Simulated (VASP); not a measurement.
# LaSi2Pt2 (I4/mmm) in VASP: single point with r2SCAN

Aim: the single point of LaSi2Pt2 with r2SCAN.

Everything below comes from runs of VASP 6.6.1. Logs are shortened: lines on timing, memory, paths and dates and some standing lists are left out, and cuts for length are marked.

**1. The cell of the first run**

It takes space group I4/mmm (No. 139, tetragonal). The conventional cell has a = 4.314 Å, b = 4.314 Å, c = 9.889 Å, α = 90.00°, β = 90.00°, γ = 90.00°. Within 3.3 Å of Si (site symmetry 4mm) lie 1 Si at 2.47 Å and 4 Pt at 2.49 Å and 4 La at 3.29 Å. Within 3.3 Å of Pt (site symmetry -4m2) lie 4 Si at 2.49 Å and 4 Pt at 3.05 Å and 4 La at 3.28 Å. Within 4.4 Å of La (site symmetry 4/mmm) lie 8 Pt at 3.28 Å and 10 Si at 3.29 to 3.71 Å and 4 La at 4.31 Å.

**2. Single point, r2SCAN**

Input file POSCAR:

```
LaSi2Pt2
1.0
    0.0000000000      4.3136940000      0.0000000000
    4.3136940000      0.0000000000      0.0000000000
    2.1568470000      2.1568470000     -4.9445830000
Si Pt La
2 2 1
Direct
    0.3750000000      0.3750000000      0.2500000000
    0.6250000000      0.6250000000      0.7500000000
    0.7500000000      0.2500000000      0.5000000000
    0.2500000000      0.7500000000      0.5000000000
    0.0000000000      0.0000000000      0.0000000000
```

Input file INCAR.step1:

```
SYSTEM = LaSi2Pt2
PREC = Accurate ; ENCUT = 520
ISMEAR = -1 ; SIGMA = 0.1
LREAL = .FALSE. ; LASPH = .TRUE.
NELM = 100 ; NBANDS = 28
GGA = PE ; ALGO = Normal
EDIFF = 1E-4 ; LWAVE = .TRUE.
LCHARG = .FALSE.
```

Input file INCAR.step2:

```
SYSTEM = LaSi2Pt2
PREC = Accurate ; ENCUT = 520
EDIFF = 1E-6 ; ISMEAR = -1
SIGMA = 0.1 ; LREAL = .FALSE.
LASPH = .TRUE. ; NELM = 100
ALGO = Normal ; ISIF = 2
LWAVE = .FALSE. ; LCHARG = .FALSE.
METAGGA = R2SCAN ; LMIXTAU = .TRUE.
NBANDS = 28 ; ISTART = 1
```

Input file KPOINTS:

```
regular mesh
0
G
  9 9 9
  0 0 0
```

Potentials or basis: VASP PAW PBE potentials, release 64 (Si, Pt, La).

Command:

```bash
cat potpaw_PBE.64/Si/POTCAR potpaw_PBE.64/Pt/POTCAR potpaw_PBE.64/La/POTCAR > POTCAR
cp INCAR.step1 INCAR
mpirun -np 1 vasp_std > vasp.out
cp INCAR.step2 INCAR
mpirun -np 1 vasp_std > vasp.out
```

OUTCAR:

```text
SYSTEM = LaSi2Pt2
   PREC = Accurate
   ENCUT = 520
   EDIFF = 1E-6
   ISMEAR = -1
   LREAL = .FALSE.
   LASPH = .TRUE.
   NELM = 100
   ISIF = 2
   METAGGA = R2SCAN
   ISTART = 1

 ion  position               nearest neighbor table
   1  0.375  0.375  0.250-   2 2.47   4 2.49   3 2.49   4 2.49   3 2.49   5 3.29   5 3.29   5 3.29
                             5 3.29
   2  0.625  0.625  0.750-   1 2.47   3 2.49   4 2.49   3 2.49   4 2.49   5 3.29   5 3.29   5 3.29
                             5 3.29
   3  0.750  0.250  0.500-   1 2.49   1 2.49   2 2.49   2 2.49   4 3.05   4 3.05   4 3.05   4 3.05
                             5 3.28   5 3.28   5 3.28   5 3.28
   4  0.250  0.750  0.500-   1 2.49   1 2.49   2 2.49   2 2.49   3 3.05   3 3.05   3 3.05   3 3.05
                             5 3.28   5 3.28   5 3.28   5 3.28
   5  0.000  0.000  0.000-   3 3.28   4 3.28   3 3.28   4 3.28   3 3.28   4 3.28   3 3.28   4 3.28
                             2 3.29   2 3.29   1 3.29   1 3.29   2 3.29   1 3.29   2 3.29   1 3.29

  LATTYP: Found a body centered tetragonal cell.
 ALAT       =     4.3136940000
 C/A-ratio  =     2.2925052171

  Lattice vectors:

 A1 = (  -2.1568470000,   2.1568470000,   4.9445830000)
 A2 = (   2.1568470000,  -2.1568470000,   4.9445830000)
 A3 = (   2.1568470000,   2.1568470000,  -4.9445830000)

Analysis of symmetry for initial positions (statically):
=====================================================================
 Subroutine PRICEL returns:
 Original cell was already a primitive cell.

 Routine SETGRP: Setting up the symmetry group for a
 body centered tetragonal supercell.

 Subroutine GETGRP returns: Found 16 space group operations
 (whereof 16 operations were pure point group operations)
 out of a pool of 16 trial point group operations.

The static configuration has the point symmetry D_4h.

Analysis of symmetry for dynamics (positions and initial velocities):
=====================================================================
 Subroutine PRICEL returns:
 Original cell was already a primitive cell.

 Routine SETGRP: Setting up the symmetry group for a
 body centered tetragonal supercell.

 Subroutine GETGRP returns: Found 16 space group operations
 (whereof 16 operations were pure point group operations)
 out of a pool of 16 trial point group operations.

The dynamic configuration has the point symmetry D_4h.

 Subroutine INISYM returns: Found 16 space group operations
 (whereof 16 operations are pure point group operations),
 and found     1 'primitive' translations

----------------------------------------------------------------------------------------

                                     Primitive cell

  volume of cell :      92.0086

  direct lattice vectors                    reciprocal lattice vectors
     0.000000000  4.313694000  0.000000000     0.000000000  0.231819874  0.101120762
     4.313694000  0.000000000  0.000000000     0.231819874  0.000000000  0.101120762
     2.156847000  2.156847000 -4.944583000     0.000000000  0.000000000 -0.202241524

  length of vectors
     4.313694000  4.313694000  5.809722799     0.252914734  0.252914734  0.202241524

  position of ions in fractional coordinates (direct lattice)
     0.375000000  0.375000000  0.250000000
     0.625000000  0.625000000  0.750000000
     0.750000000  0.250000000  0.500000000
     0.250000000  0.750000000  0.500000000
     0.000000000  0.000000000  0.000000000

  ion indices of the primitive-cell ions
   primitive index   ion index
                 1           1
                 2           2
                 3           3
                 4           4
                 5           5

----------------------------------------------------------------------------------------

 KPOINTS: regular mesh

Automatic generation of k-mesh.
 Grid dimensions read from file:
 generate k-points for:    9    9    9

 Generating k-lattice:

  Cartesian coordinates                     Fractional coordinates (reciprocal lattice)
     0.000000000  0.025757764  0.011235640     0.111111111  0.000000000  0.000000000
     0.025757764  0.000000000  0.011235640     0.000000000  0.111111111  0.000000000
     0.000000000  0.000000000 -0.022471280     0.000000000  0.000000000  0.111111111

  Length of vectors
     0.028101637  0.028101637  0.022471280

  Shift w.r.t. Gamma in fractional coordinates (k-lattice)
     0.000000000  0.000000000  0.000000000

 Subroutine IBZKPT returns following result:
 ===========================================

 Found     75 irreducible k-points:

 Following reciprocal coordinates:
            Coordinates               Weight
  0.000000  0.000000  0.000000      1.000000
  0.111111  0.000000  0.000000      8.000000
  0.222222  0.000000  0.000000      8.000000
  0.333333  0.000000  0.000000      8.000000
  0.444444  0.000000  0.000000      8.000000
  0.111111  0.111111  0.000000      8.000000
[... 16 lines left out ...]
 -0.333333  0.333333  0.000000      4.000000
  0.444444  0.444444  0.000000      8.000000
 [... further k-points ...]
   k-points           NKPTS =     75   k-points in BZ     NKDIM =     75   number of bands    NBANDS=     28
   number of dos      NEDOS =    301   number of ions     NIONS =      5
   total plane-waves  NPLWV =  49152
   dimension x,y,z NGX =    32 NGY =   32 NGZ =   48
   dimension x,y,z NGXF=    64 NGYF=   64 NGZF=   96
   ions per type =               2   2   1
   NGX,Y,Z   is equivalent  to a cutoff of  12.33, 12.33, 13.74 a.u.
   NGXF,Y,Z  is equivalent  to a cutoff of  24.67, 24.67, 27.47 a.u.
 SYSTEM =  LaSi2Pt2
   PREC   = accura    normal or accurate (medium, high low for compatibility)
   ISTART =      1    job   : 0-new  1-cont  2-samecut
   ICHARG =      0    charge: 1-file 2-atom 10-const
   ISPIN  =      1    spin polarized calculation?
   LNONCOLLINEAR =      F non collinear calculations
   LSORBIT =      F    spin-orbit coupling
   LASPH  =      T    aspherical Exc in radial PAW
   ENCUT  =  520.0 eV  38.22 Ry    6.18 a.u.   8.02  8.02 10.80*2*pi/ulx,y,z
   NELM   =    100;   NELMIN=  2; NELMDL=  0     # of ELM steps
   EDIFF  = 0.1E-05   stopping-criterion for ELM
   LREAL  =      F    real-space projection
   EDIFFG = 0.1E-04   stopping-criterion for IOM
   NSW    =      0    number of steps for IOM
   IBRION =     -1    ionic relax: 0-MD 1-quasi-New 2-CG
   NFREE  =      0    steps in history (QN), initial steepest desc. (CG)
   ISIF   =      2    stress and relaxation
   ISYM   =      2    0-nonsym 1-usesym 2-fastsym
   POTIM  = 0.5000    time-step for ionic-motion
   TEBEG  =    0.0;   TEEND  =   0.0 temperature during run
   PSTRESS=    0.0 pullay stress
   NELECT =      39.0000    total number of electrons
   NUPDOWN=      -1.0000    fix difference up-down
   EMIN   =  10.00;   EMAX   =-10.00  energy-range for DOS
   EFERMI =   0.00;   METHOD = LEGACY
   ISMEAR =    -1;   SIGMA  =   0.10  broadening in eV -4-tet -1-fermi 0-gaus
   EFERMI_NEDOS =   21; number of points for ismear=-14 and -15
   IALGO  =     38    algorithm
   IMIX   =      4    mixing-type and parameters
     AMIX     =   0.40;   BMIX     =  1.00
     AMIX_MAG =   1.60;   BMIX_MAG =  1.00
  volume/ion in A,a.u.               =      18.40       124.18
  Fermi-wavevector in a.u.,A,eV,Ry     =   1.229760  2.323909 20.576212  1.512309
  Thomas-Fermi vector in A             =   2.364635
   LORBIT       =      0    0 simple, 1 ext, 2 COOP (PROOUT), +10 PAW based schemes
   METAGGA = R2SCAN    functional components
   LHFCALC =     F    Hartree Fock is set to
   AEXX    =    0.0000 exact exchange contribution
   IVDW    =     0    specifies the selected vdW correction
   LEPSILON=     F    determine dielectric tensor
   LRPA    =     F    only Hartree local field effects (RPA)
 non-spin polarized calculation
  energy-cutoff  :      520.00
  volume of cell :       92.01
 maximum number of plane-waves:      2506
   NGX = 17   NGY = 17   NGZ = 21

 number of electron      38.9999999 magnetization

 Free energy of the ion-electron system (eV)
  ---------------------------------------------------
  ext. energy  EPLUGINS =         0.00000000
  ---------------------------------------------------
  free energy    TOTEN  =      -155.81669395 eV

  energy without entropy =     -155.73131452  energy(sigma->0) =     -155.77400423

 E-fermi :   9.9758     XC(G=0): -12.2989

 val. band max:        9.9548040173   @ k =  -0.2222  -0.2222   0.2222
 cond. band min:       9.9892041582   @ k =   0.3333   0.0000   0.1111
 fundamental gap:      0.0344001409
 Fermi energy:         9.9757989523

 k-point     1 :       0.0000    0.0000    0.0000
  band No.  band energies     occupation
      1     -23.5616      2.00000
      2      -7.0028      2.00000
      3      -6.8474      2.00000
      4      -6.8473      2.00000
      5      -1.6821      2.00000
      6       1.3375      2.00000
[... 20 lines left out ...]
     27      12.9551      0.00000
     28      13.1312      0.00000

 k-point     2 :       0.1111    0.0000    0.0000
  band No.  band energies     occupation
      1     -23.5597      2.00000
      2      -7.0053      2.00000
      3      -6.8933      2.00000
      4      -6.8418      2.00000
      5      -1.5225      2.00000
      6       1.3292      2.00000
[... 20 lines left out ...]
     27      12.9555      0.00000
     28      13.0057      0.00000

 k-point     3 :       0.2222    0.0000    0.0000
  band No.  band energies     occupation
      1     -23.5547      2.00000
      2      -7.0252      2.00000
      3      -6.9882      2.00000
      4      -6.8277      2.00000
      5      -1.0914      2.00000
      6       1.2899      2.00000
[... 616 lines left out ...]
      3      -7.0077      2.00000
      4      -6.9716      2.00000
      5      -0.1949      2.00000
      6       1.7969      2.00000
[... 20 lines left out ...]
     27      12.8656      0.00000
     28      12.8836      0.00000

 k-point    24 :       0.4444    0.4444    0.0000
  band No.  band energies     occupation
      1     -23.5315      2.00000
      2      -7.1036      2.00000
      3      -7.0593      2.00000
      4      -6.9676      2.00000
      5       0.0098      2.00000
      6       1.7011      2.00000
[... 20 lines left out ...]
     27      12.8934      0.00000
     28      12.9297      0.00000

 [... further k-points ...]

------------------------ aborting loop because EDIFF is reached ----------------------------------------

  FORCE on cell =-STRESS in cart. coord.  units (eV):
  Direction    XX          YY          ZZ          XY          YZ          ZX
  --------------------------------------------------------------------------------------
  -------------------------------------------------------------------------------------
  Total       -0.3061842     -0.3061842      0.2023173      0.0000000     -0.0000000     -0.0000000
  in kB       -5.3316921     -5.3316921      3.5230205      0.0000000     -0.0000000     -0.0000000
  external PRESSURE =      -2.3801213 kB  Pullay stress =       0.0000000 kB

 VOLUME and BASIS-vectors are now :
 -----------------------------------------------------------------------------
  energy-cutoff  :      520.00
  volume of cell :       92.01
      direct lattice vectors                 reciprocal lattice vectors
     0.000000000  4.313694000  0.000000000     0.000000000  0.231819874  0.101120762
     4.313694000  0.000000000  0.000000000     0.231819874  0.000000000  0.101120762
     2.156847000  2.156847000 -4.944583000     0.000000000  0.000000000 -0.202241524

 POSITION                                       TOTAL-FORCE (eV/Angst)
 -----------------------------------------------------------------------------------
      2.15685      2.15685     -1.23615         0.000000      0.000000      0.044146
      4.31369      4.31369     -3.70844         0.000000      0.000000     -0.044146
      2.15685      4.31369     -2.47229        -0.000000     -0.000000     -0.000000
      4.31369      2.15685     -2.47229        -0.000000      0.000000     -0.000000
      0.00000      0.00000      0.00000         0.000000      0.000000     -0.000000
 -----------------------------------------------------------------------------------
    total drift:                                0.000000     -0.000000     -0.000000

  FREE ENERGIE OF THE ION-ELECTRON SYSTEM (eV)
  ---------------------------------------------------
  free  energy   TOTEN  =      -155.8166939528 eV

  energy  without entropy=     -155.7313145165  energy(sigma->0) =     -155.77400423
```

It took 15 min on 1 thread of Oxide Virtual Turin-like, shared host; peak memory 0.36 GiB.

Results:

```yaml
Free_energy: -155.8167 eV
Pressure: -0.2 GPa
Largest_force: 0.044 eV/Å
Band_gap_on_the_k_mesh: zero (an odd number of electrons rules out a gap without spin polarisation)
```

Forces in eV/Å, atoms in the order of the input:
```
Si   0.000  0.000  0.044
Si   0.000  0.000 -0.044
Pt   0.000  0.000  0.000
Pt   0.000  0.000  0.000
La   0.000  0.000  0.000
```

Stress tensor (GPa, compression positive):
```
-0.53  0.00  0.00
 0.00 -0.53  0.00
 0.00  0.00  0.35
```

Caveat: the PAW data sets were made with another functional, which shifts forces and pressure a little; spin-orbit coupling is left out, which moves the levels of the heavy elements.
